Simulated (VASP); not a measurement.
# YTe (Fm-3m) in VASP: single point with r2SCAN

Aim: the single point of YTe with r2SCAN.

All numbers are computed with VASP 6.6.1; they aren't measurements. Logs are shortened: lines on timing, memory, paths and dates and some standing lists are left out, and cuts for length are marked.

### Step 1. The cell of the first run

The structure is cubic, space group Fm-3m (No. 225). The conventional cell has a = 6.095 Å, b = 6.095 Å, c = 6.095 Å, α = 90.00°, β = 90.00°, γ = 90.00°. Y (site symmetry m-3m) has 6 Te at 3.05 Å within 4.0 Å. Within 4.0 Å of Te (site symmetry m-3m) lie 6 Y at 3.05 Å.

### Step 2. Single point, r2SCAN

Contents of POSCAR:

```
YTe
1.0
    0.0000000000      3.0475000000      3.0475000000
    3.0475000000      0.0000000000      3.0475000000
    3.0475000000      3.0475000000      0.0000000000
Y Te
1 1
Direct
    0.0000000000      0.0000000000      0.0000000000
    0.5000000000      0.5000000000      0.5000000000
```

Contents of INCAR.step1:

```
PREC     = Accurate       # precision mode
ENCUT    = 520            # plane-wave cutoff, eV
ISMEAR   = 0              # smearing method
SIGMA    = 0.15           # smearing width, eV
LREAL    = False          # projectors in reciprocal space
LASPH    = True           # aspherical terms in the spheres
NELM     = 80             # most SCF steps
NBANDS   = 16             # bands
GGA      = PE             # functional
ALGO     = Normal         # electronic algorithm
EDIFF    = 1E-4           # SCF threshold, eV
LWAVE    = True           # write WAVECAR
LCHARG   = False          # write CHGCAR
```

Contents of INCAR.step2:

```
PREC     = Accurate       # precision mode
ENCUT    = 520            # plane-wave cutoff, eV
EDIFF    = 1E-6           # SCF threshold, eV
ISMEAR   = 0              # smearing method
SIGMA    = 0.15           # smearing width, eV
LREAL    = False          # projectors in reciprocal space
LASPH    = True           # aspherical terms in the spheres
NELM     = 80             # most SCF steps
ALGO     = Normal         # electronic algorithm
ISIF     = 2              # what is computed and relaxed
LWAVE    = False          # write WAVECAR
LCHARG   = False          # write CHGCAR
METAGGA  = R2SCAN         # meta-GGA
LMIXTAU  = True         
NBANDS   = 16             # bands
ISTART   = 1
```

Contents of KPOINTS:

```
Automatic mesh
0
Gamma
  14 14 14
```

Potentials or basis: VASP PAW PBE potentials, release 64 (Y_sv, Te).

Command:

```console
cat potpaw_PBE.64/Y_sv/POTCAR potpaw_PBE.64/Te/POTCAR > POTCAR
cp INCAR.step1 INCAR
mpirun -np 1 vasp_std > vasp.out
cp INCAR.step2 INCAR
mpirun -np 1 vasp_std > vasp.out
```

OUTCAR:

```text
PREC = Accurate
   ENCUT = 520
   EDIFF = 1E-6
   ISMEAR = 0
   LREAL = False
   LASPH = True
   NELM = 80
   ISIF = 2
   METAGGA = R2SCAN
   ISTART = 1

 ion  position               nearest neighbor table
   1  0.000  0.000  0.000-   2 3.05   2 3.05   2 3.05   2 3.05   2 3.05   2 3.05
   2  0.500  0.500  0.500-   1 3.05   1 3.05   1 3.05   1 3.05   1 3.05   1 3.05

  LATTYP: Found a face centered cubic cell.
 ALAT       =     6.0950000000

  Lattice vectors:

 A1 = (   0.0000000000,   3.0475000000,   3.0475000000)
 A2 = (   3.0475000000,   0.0000000000,   3.0475000000)
 A3 = (   3.0475000000,   3.0475000000,   0.0000000000)

Analysis of symmetry for initial positions (statically):
=====================================================================
 Subroutine PRICEL returns:
 Original cell was already a primitive cell.

 Routine SETGRP: Setting up the symmetry group for a
 face centered cubic supercell.

 Subroutine GETGRP returns: Found 48 space group operations
 (whereof 48 operations were pure point group operations)
 out of a pool of 48 trial point group operations.

The static configuration has the point symmetry O_h .

Analysis of symmetry for dynamics (positions and initial velocities):
=====================================================================
 Subroutine PRICEL returns:
 Original cell was already a primitive cell.

 Routine SETGRP: Setting up the symmetry group for a
 face centered cubic supercell.

 Subroutine GETGRP returns: Found 48 space group operations
 (whereof 48 operations were pure point group operations)
 out of a pool of 48 trial point group operations.

The dynamic configuration has the point symmetry O_h .

 Subroutine INISYM returns: Found 48 space group operations
 (whereof 48 operations are pure point group operations),
 and found     1 'primitive' translations

----------------------------------------------------------------------------------------

                                     Primitive cell

  volume of cell :      56.6058

  direct lattice vectors                    reciprocal lattice vectors
     0.000000000  3.047500000  3.047500000    -0.164068909  0.164068909  0.164068909
     3.047500000  0.000000000  3.047500000     0.164068909 -0.164068909  0.164068909
     3.047500000  3.047500000  0.000000000     0.164068909  0.164068909 -0.164068909

  length of vectors
     4.309815831  4.309815831  4.309815831     0.284175686  0.284175686  0.284175686

  position of ions in fractional coordinates (direct lattice)
     0.000000000  0.000000000  0.000000000
     0.500000000  0.500000000  0.500000000

  ion indices of the primitive-cell ions
   primitive index   ion index
                 1           1
                 2           2

----------------------------------------------------------------------------------------

 KPOINTS: Automatic mesh

Automatic generation of k-mesh.
 Grid dimensions read from file:
 generate k-points for:   14   14   14

 Generating k-lattice:

  Cartesian coordinates                     Fractional coordinates (reciprocal lattice)
    -0.011719208  0.011719208  0.011719208     0.071428571  0.000000000  0.000000000
     0.011719208 -0.011719208  0.011719208     0.000000000  0.071428571  0.000000000
     0.011719208  0.011719208 -0.011719208     0.000000000  0.000000000  0.071428571

  Length of vectors
     0.020298263  0.020298263  0.020298263

  Shift w.r.t. Gamma in fractional coordinates (k-lattice)
     0.000000000  0.000000000  0.000000000

 Subroutine IBZKPT returns following result:
 ===========================================

 Found    104 irreducible k-points:

 Following reciprocal coordinates:
            Coordinates               Weight
  0.000000  0.000000  0.000000      1.000000
  0.071429  0.000000  0.000000      8.000000
  0.142857  0.000000  0.000000      8.000000
  0.214286  0.000000  0.000000      8.000000
  0.285714  0.000000  0.000000      8.000000
  0.357143  0.000000  0.000000      8.000000
[... 16 lines left out ...]
  0.214286  0.142857  0.000000     24.000000
  0.285714  0.142857  0.000000     24.000000
 [... further k-points ...]
   k-points           NKPTS =    104   k-points in BZ     NKDIM =    104   number of bands    NBANDS=     16
   number of dos      NEDOS =    301   number of ions     NIONS =      2
   total plane-waves  NPLWV =  32768
   dimension x,y,z NGX =    32 NGY =   32 NGZ =   32
   dimension x,y,z NGXF=    64 NGYF=   64 NGZF=   64
   ions per type =               1   1
   NGX,Y,Z   is equivalent  to a cutoff of  12.34, 12.34, 12.34 a.u.
   NGXF,Y,Z  is equivalent  to a cutoff of  24.69, 24.69, 24.69 a.u.
 SYSTEM =  unknown system
   PREC   = accura    normal or accurate (medium, high low for compatibility)
   ISTART =      1    job   : 0-new  1-cont  2-samecut
   ICHARG =      0    charge: 1-file 2-atom 10-const
   ISPIN  =      1    spin polarized calculation?
   LNONCOLLINEAR =      F non collinear calculations
   LSORBIT =      F    spin-orbit coupling
   LASPH  =      T    aspherical Exc in radial PAW
   ENCUT  =  520.0 eV  38.22 Ry    6.18 a.u.   8.01  8.01  8.01*2*pi/ulx,y,z
   NELM   =     80;   NELMIN=  2; NELMDL=  0     # of ELM steps
   EDIFF  = 0.1E-05   stopping-criterion for ELM
   LREAL  =      F    real-space projection
   EDIFFG = 0.1E-04   stopping-criterion for IOM
   NSW    =      0    number of steps for IOM
   IBRION =     -1    ionic relax: 0-MD 1-quasi-New 2-CG
   NFREE  =      0    steps in history (QN), initial steepest desc. (CG)
   ISIF   =      2    stress and relaxation
   ISYM   =      2    0-nonsym 1-usesym 2-fastsym
   POTIM  = 0.5000    time-step for ionic-motion
   TEBEG  =    0.0;   TEEND  =   0.0 temperature during run
   PSTRESS=    0.0 pullay stress
   NELECT =      17.0000    total number of electrons
   NUPDOWN=      -1.0000    fix difference up-down
   EMIN   =  10.00;   EMAX   =-10.00  energy-range for DOS
   EFERMI =   0.00;   METHOD = LEGACY
   ISMEAR =     0;   SIGMA  =   0.15  broadening in eV -4-tet -1-fermi 0-gaus
   EFERMI_NEDOS =   21; number of points for ismear=-14 and -15
   IALGO  =     38    algorithm
   IMIX   =      4    mixing-type and parameters
     AMIX     =   0.40;   BMIX     =  1.00
     AMIX_MAG =   1.60;   BMIX_MAG =  1.00
  volume/ion in A,a.u.               =      28.30       191.00
  Fermi-wavevector in a.u.,A,eV,Ry     =   1.096320  2.071745 16.353088  1.201918
  Thomas-Fermi vector in A             =   2.232660
   LORBIT       =      0    0 simple, 1 ext, 2 COOP (PROOUT), +10 PAW based schemes
   METAGGA = R2SCAN    functional components
   LHFCALC =     F    Hartree Fock is set to
   AEXX    =    0.0000 exact exchange contribution
   IVDW    =     0    specifies the selected vdW correction
   LEPSILON=     F    determine dielectric tensor
   LRPA    =     F    only Hartree local field effects (RPA)
 non-spin polarized calculation
 Gauss-broadening in eV      SIGMA  =   0.15
  energy-cutoff  :      520.00
  volume of cell :       56.61
 maximum number of plane-waves:      1544
   NGX = 17   NGY = 17   NGZ = 17

 number of electron      17.0000001 magnetization

 Free energy of the ion-electron system (eV)
  ---------------------------------------------------
  ext. energy  EPLUGINS =         0.00000000
  ---------------------------------------------------
  free energy    TOTEN  =       -48.74575849 eV

  energy without entropy =      -48.73231233  energy(sigma->0) =      -48.73903541

 E-fermi :   7.2621     XC(G=0): -10.3878

 val. band max:        7.2588708381   @ k =   0.1429   0.0000   0.0000
 cond. band min:       7.2627805053   @ k =   0.2857   0.0714   0.0000
 fundamental gap:      0.0039096672
 Fermi energy:         7.2620983024

 k-point     1 :       0.0000    0.0000    0.0000
  band No.  band energies     occupation
      1     -38.2873      2.00000
      2     -17.6277      2.00000
      3     -17.6277      2.00000
      4     -17.6277      2.00000
      5      -6.7569      2.00000
      6       4.6231      2.00000
[... 8 lines left out ...]
     15      12.8453      0.00000
     16      17.6620      0.00000

 k-point     2 :       0.0714    0.0000    0.0000
  band No.  band energies     occupation
      1     -38.2870      2.00000
      2     -17.6352      2.00000
      3     -17.6280      2.00000
      4     -17.6280      2.00000
      5      -6.7084      2.00000
      6       4.2446      2.00000
[... 8 lines left out ...]
     15      13.0254      0.00000
     16      16.8234      0.00000

 k-point     3 :       0.1429    0.0000    0.0000
  band No.  band energies     occupation
      1     -38.2860      2.00000
      2     -17.6562      2.00000
      3     -17.6287      2.00000
      4     -17.6287      2.00000
      5      -6.5684      2.00000
      6       3.4347      2.00000
[... 8 lines left out ...]
     15      13.4683      0.00000
     16      15.8173      0.00000

 k-point     4 :       0.2143    0.0000    0.0000
  band No.  band energies     occupation
      1     -38.2845      2.00000
      2     -17.6861      2.00000
      3     -17.6298      2.00000
      4     -17.6298      2.00000
      5      -6.3540      2.00000
      6       2.5425      2.00000
[... 8 lines left out ...]
     15      13.7299      0.00000
     16      15.3596      0.00000
[... 324 lines left out ...]
 k-point    22 :       0.1429    0.1429    0.0000
  band No.  band energies     occupation
      1     -38.2855      2.00000
      2     -17.6515      2.00000
      3     -17.6358      2.00000
      4     -17.6358      2.00000
      5      -6.5215      2.00000
      6       2.9969      2.00000
[... 8 lines left out ...]
     15      13.7212      0.00000
     16      15.6025      0.00000

 k-point    23 :       0.2143    0.1429    0.0000
  band No.  band energies     occupation
      1     -38.2844      2.00000
      2     -17.6703      2.00000
      3     -17.6394      2.00000
      4     -17.6369      2.00000
      5      -6.3813      2.00000
      6       2.4839      2.00000
[... 8 lines left out ...]
     15      14.0836      0.00000
     16      14.5611      0.00000

 k-point    24 :       0.2857    0.1429    0.0000
  band No.  band energies     occupation
      1     -38.2830      2.00000
      2     -17.6972      2.00000
      3     -17.6420      2.00000
      4     -17.6377      2.00000
      5      -6.1858      2.00000
      6       1.9561      2.00000
[... 8 lines left out ...]
     15      13.8084      0.00000
     16      14.4323      0.00000

 [... further k-points ...]
[... 5 lines left out ...]
  --------------------------------------------------------------------------------------
  -------------------------------------------------------------------------------------
  Total        0.8736454      0.8736454      0.8736454      0.0000000      0.0000000      0.0000000
  in kB       24.7277535     24.7277535     24.7277535      0.0000000      0.0000000      0.0000000
  external PRESSURE =      24.7277535 kB  Pullay stress =       0.0000000 kB

 VOLUME and BASIS-vectors are now :
 -----------------------------------------------------------------------------
  energy-cutoff  :      520.00
  volume of cell :       56.61
      direct lattice vectors                 reciprocal lattice vectors
     0.000000000  3.047500000  3.047500000    -0.164068909  0.164068909  0.164068909
     3.047500000  0.000000000  3.047500000     0.164068909 -0.164068909  0.164068909
     3.047500000  3.047500000  0.000000000     0.164068909  0.164068909 -0.164068909

 POSITION                                       TOTAL-FORCE (eV/Angst)
 -----------------------------------------------------------------------------------
      0.00000      0.00000      0.00000         0.000000      0.000000     -0.000000
      3.04750      3.04750      3.04750        -0.000000     -0.000000      0.000000
 -----------------------------------------------------------------------------------
    total drift:                                0.000000     -0.000000     -0.000000

  FREE ENERGIE OF THE ION-ELECTRON SYSTEM (eV)
  ---------------------------------------------------
  free  energy   TOTEN  =       -48.7457584883 eV

  energy  without entropy=      -48.7323123268  energy(sigma->0) =      -48.73903541
```

It took 3.6 min on 1 thread of AMD EPYC 7R13 (Zen 3), shared host; peak memory 0.25 GiB.

What came out:

```
Free energy            : -48.7458 eV
Pressure               : 2.5 GPa
Band gap on the k mesh : zero (an odd number of electrons rules out a gap without spin polarisation)
```

Levels at points of the mesh, in eV from the Fermi level:
```tsv
k point	band 7	band 8	band 9	band 10	band 11	band 12
(0.00, 0.00, 0.00)	-2.64	-2.64	-0.30	-0.30	-0.30	0.32
(0.50, 0.00, 0.00)	-4.61	-4.61	1.69	1.87	1.87	2.06
(0.50, 0.50, 0.00)	-3.82	-3.82	-1.99	1.27	1.72	2.66
```

Caveat: the PAW data sets were made with another functional, which shifts forces and pressure a little; spin-orbit coupling is left out, which moves the levels of the heavy elements.
